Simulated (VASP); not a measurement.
# Rb2V3O8 (Rb2V3O8 (P4bm)) (P4bm) in VASP: single point with PBEsol

Aim: the single point of Rb2V3O8 (Rb2V3O8 (P4bm)) with PBEsol.

Everything below comes from runs of VASP 6.6.1. Logs are shortened: lines on timing, memory, paths and dates and some standing lists are left out, and cuts for length are marked.

## (1) The cell of the first run

Symmetry: P4bm, No. 100, tetragonal system. Conventional cell: a = 8.849 Å, b = 8.849 Å, c = 5.617 Å, α = 90.00°, β = 90.00°, γ = 90.00°. Rb (site symmetry m) has 10 O at 2.83 to 3.60 Å and 1 V at 3.62 Å within 3.7 Å. Within 2.2 Å of V (site symmetry m) lie 4 O at 1.64 to 1.80 Å. Within 2.1 Å of V (site symmetry 4) lie 5 O at 1.60 to 1.93 Å. O (site symmetry 4) has 1 V at 1.60 Å within 2.1 Å. O (site symmetry 1) has 2 V at 1.72 to 1.93 Å within 2.3 Å. Within 2.4 Å of O (site symmetry 2mm) lie 2 V at 1.80 Å. Within 2.2 Å of O (site symmetry m) lie 1 V at 1.64 Å.

## (2) Single point, PBEsol, collinear spin, ferromagnetic start

The input, INCAR:

```
PREC = Accurate
ENCUT = 520
EDIFF = 1E-6
ISMEAR = -1
SIGMA = 0.01
LREAL = Auto
LASPH = T
NELM = 150
ALGO = Normal
ISIF = 2
LWAVE = F
LCHARG = F
ISPIN = 2
MAGMOM = 0 0 0 0 1 1 1 1 1 1 0 0 0 0 0 0 0 0 0 0 0 0 0 0 0 0
LORBIT = 11
LMAXMIX = 4
GGA = PS
NBANDS = 128
KPAR = 4
```

The input, KPOINTS:

```
Automatic mesh
0
Gamma
  3 3 5
```

The input, POSCAR:

```
Rb2V3O8
1.0
    8.8493220761      0.0000000000      0.0000000000
    0.0000000000      8.8493220761      0.0000000000
    0.0000000000      0.0000000000      5.6170487282
Rb V O
4 6 16
Direct
    0.1683224471      0.6683224471     -0.0034294816
    0.6683224471      0.8316775529     -0.0034294816
    0.3316775529      0.1683224471     -0.0034294816
    0.8316775529      0.3316775529     -0.0034294816
    0.3655726951      0.8655726951      0.5245547860
    0.8655726951      0.6344273049      0.5245547860
    0.1344273049      0.3655726951      0.5245547860
    0.6344273049      0.1344273049      0.5245547860
    0.5000000000      0.5000000000      0.5391848788
    0.0000000000      0.0000000000      0.5391848788
    0.5000000000      0.5000000000      0.2546862307
    0.0000000000      0.0000000000      0.2546862307
    0.8086615472      0.0836028410      0.6353822897
    0.1913384528      0.9163971590      0.6353822897
    0.9163971590      0.8086615472      0.6353822897
    0.0836028410      0.1913384528      0.6353822897
    0.4163971590      0.6913384528      0.6353822897
    0.6913384528      0.5836028410      0.6353822897
    0.3086615472      0.4163971590      0.6353822897
    0.5836028410      0.3086615472      0.6353822897
    0.5000000000      0.0000000000      0.6379154954
    0.0000000000      0.5000000000      0.6379154954
    0.6319966432      0.1319966432      0.2333657989
    0.1319966432      0.3680033568      0.2333657989
    0.8680033568      0.6319966432      0.2333657989
    0.3680033568      0.8680033568      0.2333657989
```

Potentials or basis: VASP PAW PBE potentials, release 64 (Rb_sv, V_sv, O).

On the command line:

```sh
$ cat potpaw_PBE.64/Rb_sv/POTCAR potpaw_PBE.64/V_sv/POTCAR potpaw_PBE.64/O/POTCAR > POTCAR
$ mpirun -np 4 vasp_std > vasp.out
```

OUTCAR:

```text
PREC = Accurate
   ENCUT = 520
   EDIFF = 1E-6
   ISMEAR = -1
   LREAL = Auto
   LASPH = T
   NELM = 150
   ISIF = 2
   ISPIN = 2
   LORBIT = 11
   GGA = PS

 ion  position               nearest neighbor table
   1  0.168  0.668  0.997-  26 2.83  22 2.91  25 2.99  24 2.99  14 3.00  17 3.00  15 3.26  19 3.26
                            11 3.60  12 3.60   5 3.62   6 3.78   7 3.78   5 3.86   7 4.01   6 4.01
   2  0.668  0.832  0.997-  25 2.83  21 2.91  23 2.99  26 2.99  15 3.00  18 3.00  17 3.26  13 3.26
                            11 3.60  12 3.60   6 3.62   5 3.78   8 3.78   6 3.86   8 4.01   5 4.01
   3  0.332  0.168  0.997-  24 2.83  21 2.91  23 2.99  26 2.99  16 3.00  19 3.00  14 3.26  20 3.26
                            11 3.60  12 3.60   7 3.62   5 3.78   8 3.78   7 3.86   8 4.01   5 4.01
   4  0.832  0.332  0.997-  23 2.83  22 2.91  24 2.99  25 2.99  13 3.00  20 3.00  18 3.26  16 3.26
                            11 3.60  12 3.60   8 3.62   7 3.78   6 3.78   8 3.86   6 4.01   7 4.01
   5  0.366  0.866  0.525-  26 1.64  17 1.72  14 1.72  21 1.80   1 3.62   2 3.78   3 3.78   1 3.86
                             2 4.01   3 4.01
   6  0.866  0.634  0.525-  25 1.64  18 1.72  15 1.72  22 1.80   2 3.62   1 3.78   4 3.78   2 3.86
                             1 4.01   4 4.01
   7  0.134  0.366  0.525-  24 1.64  19 1.72  16 1.72  22 1.80   3 3.62   1 3.78   4 3.78   3 3.86
                             1 4.01   4 4.01
   8  0.634  0.134  0.525-  23 1.64  20 1.72  13 1.72  21 1.80   4 3.62   3 3.78   2 3.78   4 3.86
                             3 4.01   2 4.01
   9  0.500  0.500  0.539-  11 1.60  17 1.93  18 1.93  19 1.93  20 1.93   2 4.18   3 4.18   4 4.18
                             1 4.18
  10  0.000  0.000  0.539-  12 1.60  13 1.93  14 1.93  15 1.93  16 1.93   2 4.18   3 4.18   4 4.18
                             1 4.18
  11  0.500  0.500  0.255-   9 1.60   2 3.60   3 3.60   4 3.60   1 3.60
  12  0.000  0.000  0.255-  10 1.60   2 3.60   3 3.60   4 3.60   1 3.60
  13  0.809  0.084  0.635-   8 1.72  10 1.93   4 3.00   2 3.26
  14  0.191  0.916  0.635-   5 1.72  10 1.93   1 3.00   3 3.26
  15  0.916  0.809  0.635-   6 1.72  10 1.93   2 3.00   1 3.26
  16  0.084  0.191  0.635-   7 1.72  10 1.93   3 3.00   4 3.26
  17  0.416  0.691  0.635-   5 1.72   9 1.93   1 3.00   2 3.26
  18  0.691  0.584  0.635-   6 1.72   9 1.93   2 3.00   4 3.26
  19  0.309  0.416  0.635-   7 1.72   9 1.93   3 3.00   1 3.26
  20  0.584  0.309  0.635-   8 1.72   9 1.93   4 3.00   3 3.26
  21  0.500  0.000  0.638-   5 1.80   8 1.80   2 2.91   3 2.91
  22  0.000  0.500  0.638-   6 1.80   7 1.80   1 2.91   4 2.91
  23  0.632  0.132  0.233-   8 1.64   4 2.83   2 2.99   3 2.99
  24  0.132  0.368  0.233-   7 1.64   3 2.83   4 2.99   1 2.99
  25  0.868  0.632  0.233-   6 1.64   2 2.83   4 2.99   1 2.99
  26  0.368  0.868  0.233-   5 1.64   1 2.83   3 2.99   2 2.99

  LATTYP: Found a simple tetragonal cell.
 ALAT       =     8.8493220761
 C/A-ratio  =     0.6347433939

  Lattice vectors:

 A1 = (   8.8493220761,   0.0000000000,   0.0000000000)
 A2 = (   0.0000000000,   8.8493220761,   0.0000000000)
 A3 = (   0.0000000000,   0.0000000000,   5.6170487282)

Analysis of symmetry for initial positions (statically):
=====================================================================
 Subroutine PRICEL returns:
 Original cell was already a primitive cell.

 Routine SETGRP: Setting up the symmetry group for a
 simple tetragonal supercell.

 Subroutine GETGRP returns: Found  8 space group operations
 (whereof  4 operations were pure point group operations)
 out of a pool of 16 trial point group operations.

The static configuration has the point symmetry     .
 The point group associated with its full space group is C_4v.

Analysis of symmetry for dynamics (positions and initial velocities):
=====================================================================
 Subroutine PRICEL returns:
 Original cell was already a primitive cell.

 Routine SETGRP: Setting up the symmetry group for a
 simple tetragonal supercell.

 Subroutine GETGRP returns: Found  8 space group operations
 (whereof  4 operations were pure point group operations)
 out of a pool of 16 trial point group operations.

The dynamic configuration has the point symmetry C_4v.
 The point group associated with its full space group is C_4v.

Analysis of structural, dynamic, and magnetic symmetry:
=====================================================================
 Subroutine PRICEL returns:
 Original cell was already a primitive cell.

 Routine SETGRP: Setting up the symmetry group for a
 simple tetragonal supercell.

 Subroutine GETGRP returns: Found  8 space group operations
 (whereof  4 operations were pure point group operations)
 out of a pool of 16 trial point group operations.

The overall configuration has the point symmetry C_4v.
 The point group associated with its full space group is C_4v.

 Subroutine INISYM returns: Found  8 space group operations
 (whereof  4 operations are pure point group operations),
[... 105 lines left out ...]
  0.333333  0.000000  0.200000      8.000000
  0.333333  0.333333  0.200000      8.000000
  0.000000  0.000000  0.400000      2.000000
  0.333333  0.000000  0.400000      8.000000
  0.333333  0.333333  0.400000      8.000000
   k-points           NKPTS =      9   k-points in BZ     NKDIM =      9   number of bands    NBANDS=    128
   number of dos      NEDOS =    301   number of ions     NIONS =     26
   total plane-waves  NPLWV = 205800
   dimension x,y,z NGX =    70 NGY =   70 NGZ =   42
   dimension x,y,z NGXF=   140 NGYF=  140 NGZF=   84
   ions per type =               4   6  16
   NGX,Y,Z   is equivalent  to a cutoff of  13.15, 13.15, 12.43 a.u.
   NGXF,Y,Z  is equivalent  to a cutoff of  26.30, 26.30, 24.86 a.u.
 SYSTEM =  unknown system
   PREC   = accura    normal or accurate (medium, high low for compatibility)
   ISTART =      0    job   : 0-new  1-cont  2-samecut
   ICHARG =      2    charge: 1-file 2-atom 10-const
   ISPIN  =      2    spin polarized calculation?
   LNONCOLLINEAR =      F non collinear calculations
   LSORBIT =      F    spin-orbit coupling
   LASPH  =      T    aspherical Exc in radial PAW
   ENCUT  =  520.0 eV  38.22 Ry    6.18 a.u.  16.45 16.45 10.44*2*pi/ulx,y,z
   NELM   =    150;   NELMIN=  2; NELMDL= -5     # of ELM steps
   EDIFF  = 0.1E-05   stopping-criterion for ELM
   LREAL  =      T    real-space projection
   EDIFFG = 0.1E-04   stopping-criterion for IOM
   NSW    =      0    number of steps for IOM
   IBRION =     -1    ionic relax: 0-MD 1-quasi-New 2-CG
   NFREE  =      0    steps in history (QN), initial steepest desc. (CG)
   ISIF   =      2    stress and relaxation
   ISYM   =      2    0-nonsym 1-usesym 2-fastsym
   POTIM  = 0.5000    time-step for ionic-motion
   TEBEG  =    0.0;   TEEND  =   0.0 temperature during run
   PSTRESS=    0.0 pullay stress
   NELECT =     210.0000    total number of electrons
   NUPDOWN=      -1.0000    fix difference up-down
   EMIN   =  10.00;   EMAX   =-10.00  energy-range for DOS
   EFERMI =   0.00;   METHOD = LEGACY
   ISMEAR =    -1;   SIGMA  =   0.01  broadening in eV -4-tet -1-fermi 0-gaus
   EFERMI_NEDOS =   21; number of points for ismear=-14 and -15
   IALGO  =     38    algorithm
   IMIX   =      4    mixing-type and parameters
     AMIX     =   0.40;   BMIX     =  1.00
     AMIX_MAG =   1.60;   BMIX_MAG =  1.00
  volume/ion in A,a.u.               =      16.92       114.17
  Fermi-wavevector in a.u.,A,eV,Ry     =   1.279495  2.417895 22.274193  1.637107
  Thomas-Fermi vector in A             =   2.411977
   LORBIT       =     11    0 simple, 1 ext, 2 COOP (PROOUT), +10 PAW based schemes
   GGA     = PS    functional components
   LHFCALC =     F    Hartree Fock is set to
   AEXX    =    0.0000 exact exchange contribution
   IVDW    =     0    specifies the selected vdW correction
   LEPSILON=     F    determine dielectric tensor
   LRPA    =     F    only Hartree local field effects (RPA)
 spin polarized calculation
  energy-cutoff  :      520.00
  volume of cell :      439.87
 maximum number of plane-waves:     11913
 NGX is ok and might be reduce to    70
   NGX = 33   NGY = 33   NGZ = 21

 number of electron     210.0000006 magnetization       2.0001508

 Free energy of the ion-electron system (eV)
  ---------------------------------------------------
  ext. energy  EPLUGINS =         0.00000000
  ---------------------------------------------------
  free energy    TOTEN  =      -207.46875709 eV

  energy without entropy =     -207.46875709  energy(sigma->0) =     -207.46875709

 E-fermi :   2.7085     XC(G=0):  -9.0858

 val. band max:        2.2974351346   @ k =   0.0000   0.0000   0.0000
 cond. band min:       2.9313875114   @ k =   0.0000   0.0000   0.4000
 fundamental gap:      0.6339523768
 Fermi energy:         2.7084849886

 spin component 1

 k-point     1 :       0.0000    0.0000    0.0000
  band No.  band energies     occupation
      1     -63.4230      1.00000
      2     -63.4230      1.00000
      3     -63.4203      1.00000
      4     -63.4203      1.00000
      5     -63.2453      1.00000
      6     -63.2453      1.00000
[... 1069 lines left out ...]
    116       3.8149      0.00000
    117       3.8660      0.00000
 Fermi energy:         2.7084849886

 spin component 2

 k-point     1 :       0.0000    0.0000    0.0000
  band No.  band energies     occupation
      1     -63.2757      1.00000
      2     -63.2757      1.00000
      3     -63.2730      1.00000
      4     -63.2730      1.00000
      5     -62.5070      1.00000
      6     -62.5070      1.00000
[... 1069 lines left out ...]
    116       4.1348      0.00000
    117       4.3110      0.00000
 [bands above 117 left out]

------------------------ aborting loop because EDIFF is reached ----------------------------------------

  FORCE on cell =-STRESS in cart. coord.  units (eV):
  Direction    XX          YY          ZZ          XY          YZ          ZX
  --------------------------------------------------------------------------------------
  -------------------------------------------------------------------------------------
  Total        0.9431636      0.9431636      3.1713030      0.0000000      0.0000000      0.0000000
  in kB        3.4353374      3.4353374     11.5510143      0.0000000      0.0000000      0.0000000
  external PRESSURE =       6.1405630 kB  Pullay stress =       0.0000000 kB

 VOLUME and BASIS-vectors are now :
 -----------------------------------------------------------------------------
  energy-cutoff  :      520.00
  volume of cell :      439.87
      direct lattice vectors                 reciprocal lattice vectors
     8.849322076  0.000000000  0.000000000     0.113003006  0.000000000  0.000000000
     0.000000000  8.849322076  0.000000000     0.000000000  0.113003006  0.000000000
     0.000000000  0.000000000  5.617048728     0.000000000  0.000000000  0.178029433

 POSITION                                       TOTAL-FORCE (eV/Angst)
 -----------------------------------------------------------------------------------
      1.48954      5.91420      5.59779        -0.001189     -0.001189      0.004405
      5.91420      7.35978      5.59779        -0.001189      0.001189      0.004405
      2.93512      1.48954      5.59779         0.001189     -0.001189      0.004405
      7.35978      2.93512      5.59779         0.001189      0.001189      0.004405
      3.23507      7.65973      2.94645         0.024010      0.024010      0.170394
      7.65973      5.61425      2.94645         0.024010     -0.024010      0.170394
[... 18 lines left out ...]
      7.68124      5.59274      1.31083         0.002457     -0.002457     -0.269524
      3.25658      7.68124      1.31083         0.002457      0.002457     -0.269524
 -----------------------------------------------------------------------------------
    total drift:                                0.000000      0.000000     -0.022310

  FREE ENERGIE OF THE ION-ELECTRON SYSTEM (eV)
  ---------------------------------------------------
  free  energy   TOTEN  =      -207.4687570862 eV

  energy  without entropy=     -207.4687570862  energy(sigma->0) =     -207.46875709

 total charge

# of ion       s       p       d       tot
------------------------------------------
    1        1.934   5.357   0.022   7.314
    2        1.934   5.357   0.022   7.314
    3        1.934   5.357   0.022   7.314
    4        1.934   5.357   0.022   7.314
    5        2.404   6.457   3.342  12.204
    6        2.404   6.457   3.342  12.204
[... 18 lines left out ...]
   25        1.589   3.391   0.000   4.980
   26        1.589   3.391   0.000   4.980
--------------------------------------------------
tot         47.274 114.829  19.877 181.980

 magnetization (x)

# of ion       s       p       d       tot
------------------------------------------
    1        0.000  -0.000   0.000   0.000
    2        0.000  -0.000   0.000   0.000
    3        0.000  -0.000   0.000   0.000
    4        0.000  -0.000   0.000   0.000
    5        0.001   0.004   0.136   0.142
    6        0.001   0.004   0.136   0.142
[... 18 lines left out ...]
   25       -0.000  -0.004   0.000  -0.004
   26       -0.000  -0.004   0.000  -0.004
--------------------------------------------------
tot          0.005  -0.144   1.986   1.847
```

It took 9.4 min on 4 MPI ranks of Intel Xeon Platinum 8559C (Emerald Rapids), shared host; peak memory 1.1 GiB.

Results:

- Free energy: -207.4688 eV
- Pressure: 0.6 GPa
- Largest force: 0.454 eV/Å
- Band gap on the k mesh: 0.63 eV, indirect (least direct gap 0.66 eV)
- Net moment: 2.00 μB per cell
- Site moments: Rb +0.00; V +0.14, +0.73; O -0.06, -0.01, +0.01, -0.00 μB
- Valence electrons inside the program's atomic spheres: Rb 7.31; V 12.20, 11.90; O 4.96, 5.02, 5.04, 4.98

Forces in eV/Å, atoms in the order of the input:
```
Rb  -0.001 -0.001  0.004
Rb  -0.001  0.001  0.004
Rb   0.001 -0.001  0.004
Rb   0.001  0.001  0.004
V    0.024  0.024  0.170
V    0.024 -0.024  0.170
V   -0.024  0.024  0.170
V   -0.024 -0.024  0.170
V    0.000  0.000  0.454
V    0.000  0.000  0.454
O    0.000  0.000 -0.438
O    0.000  0.000 -0.438
O    0.080 -0.019  0.035
O   -0.080  0.019  0.035
O    0.019  0.080  0.035
O   -0.019 -0.080  0.035
O    0.019 -0.080  0.035
O   -0.080 -0.019  0.035
O    0.080  0.019  0.035
O   -0.019  0.080  0.035
O    0.000  0.000  0.032
O    0.000  0.000  0.032
O   -0.002 -0.002 -0.270
O   -0.002  0.002 -0.270
O    0.002 -0.002 -0.270
O    0.002  0.002 -0.270
```

Stress tensor (GPa, compression positive):
```
0.34 0.00 0.00
0.00 0.34 0.00
0.00 0.00 1.16
```

Caveat: the PAW data sets were made with another functional, which shifts forces and pressure a little.
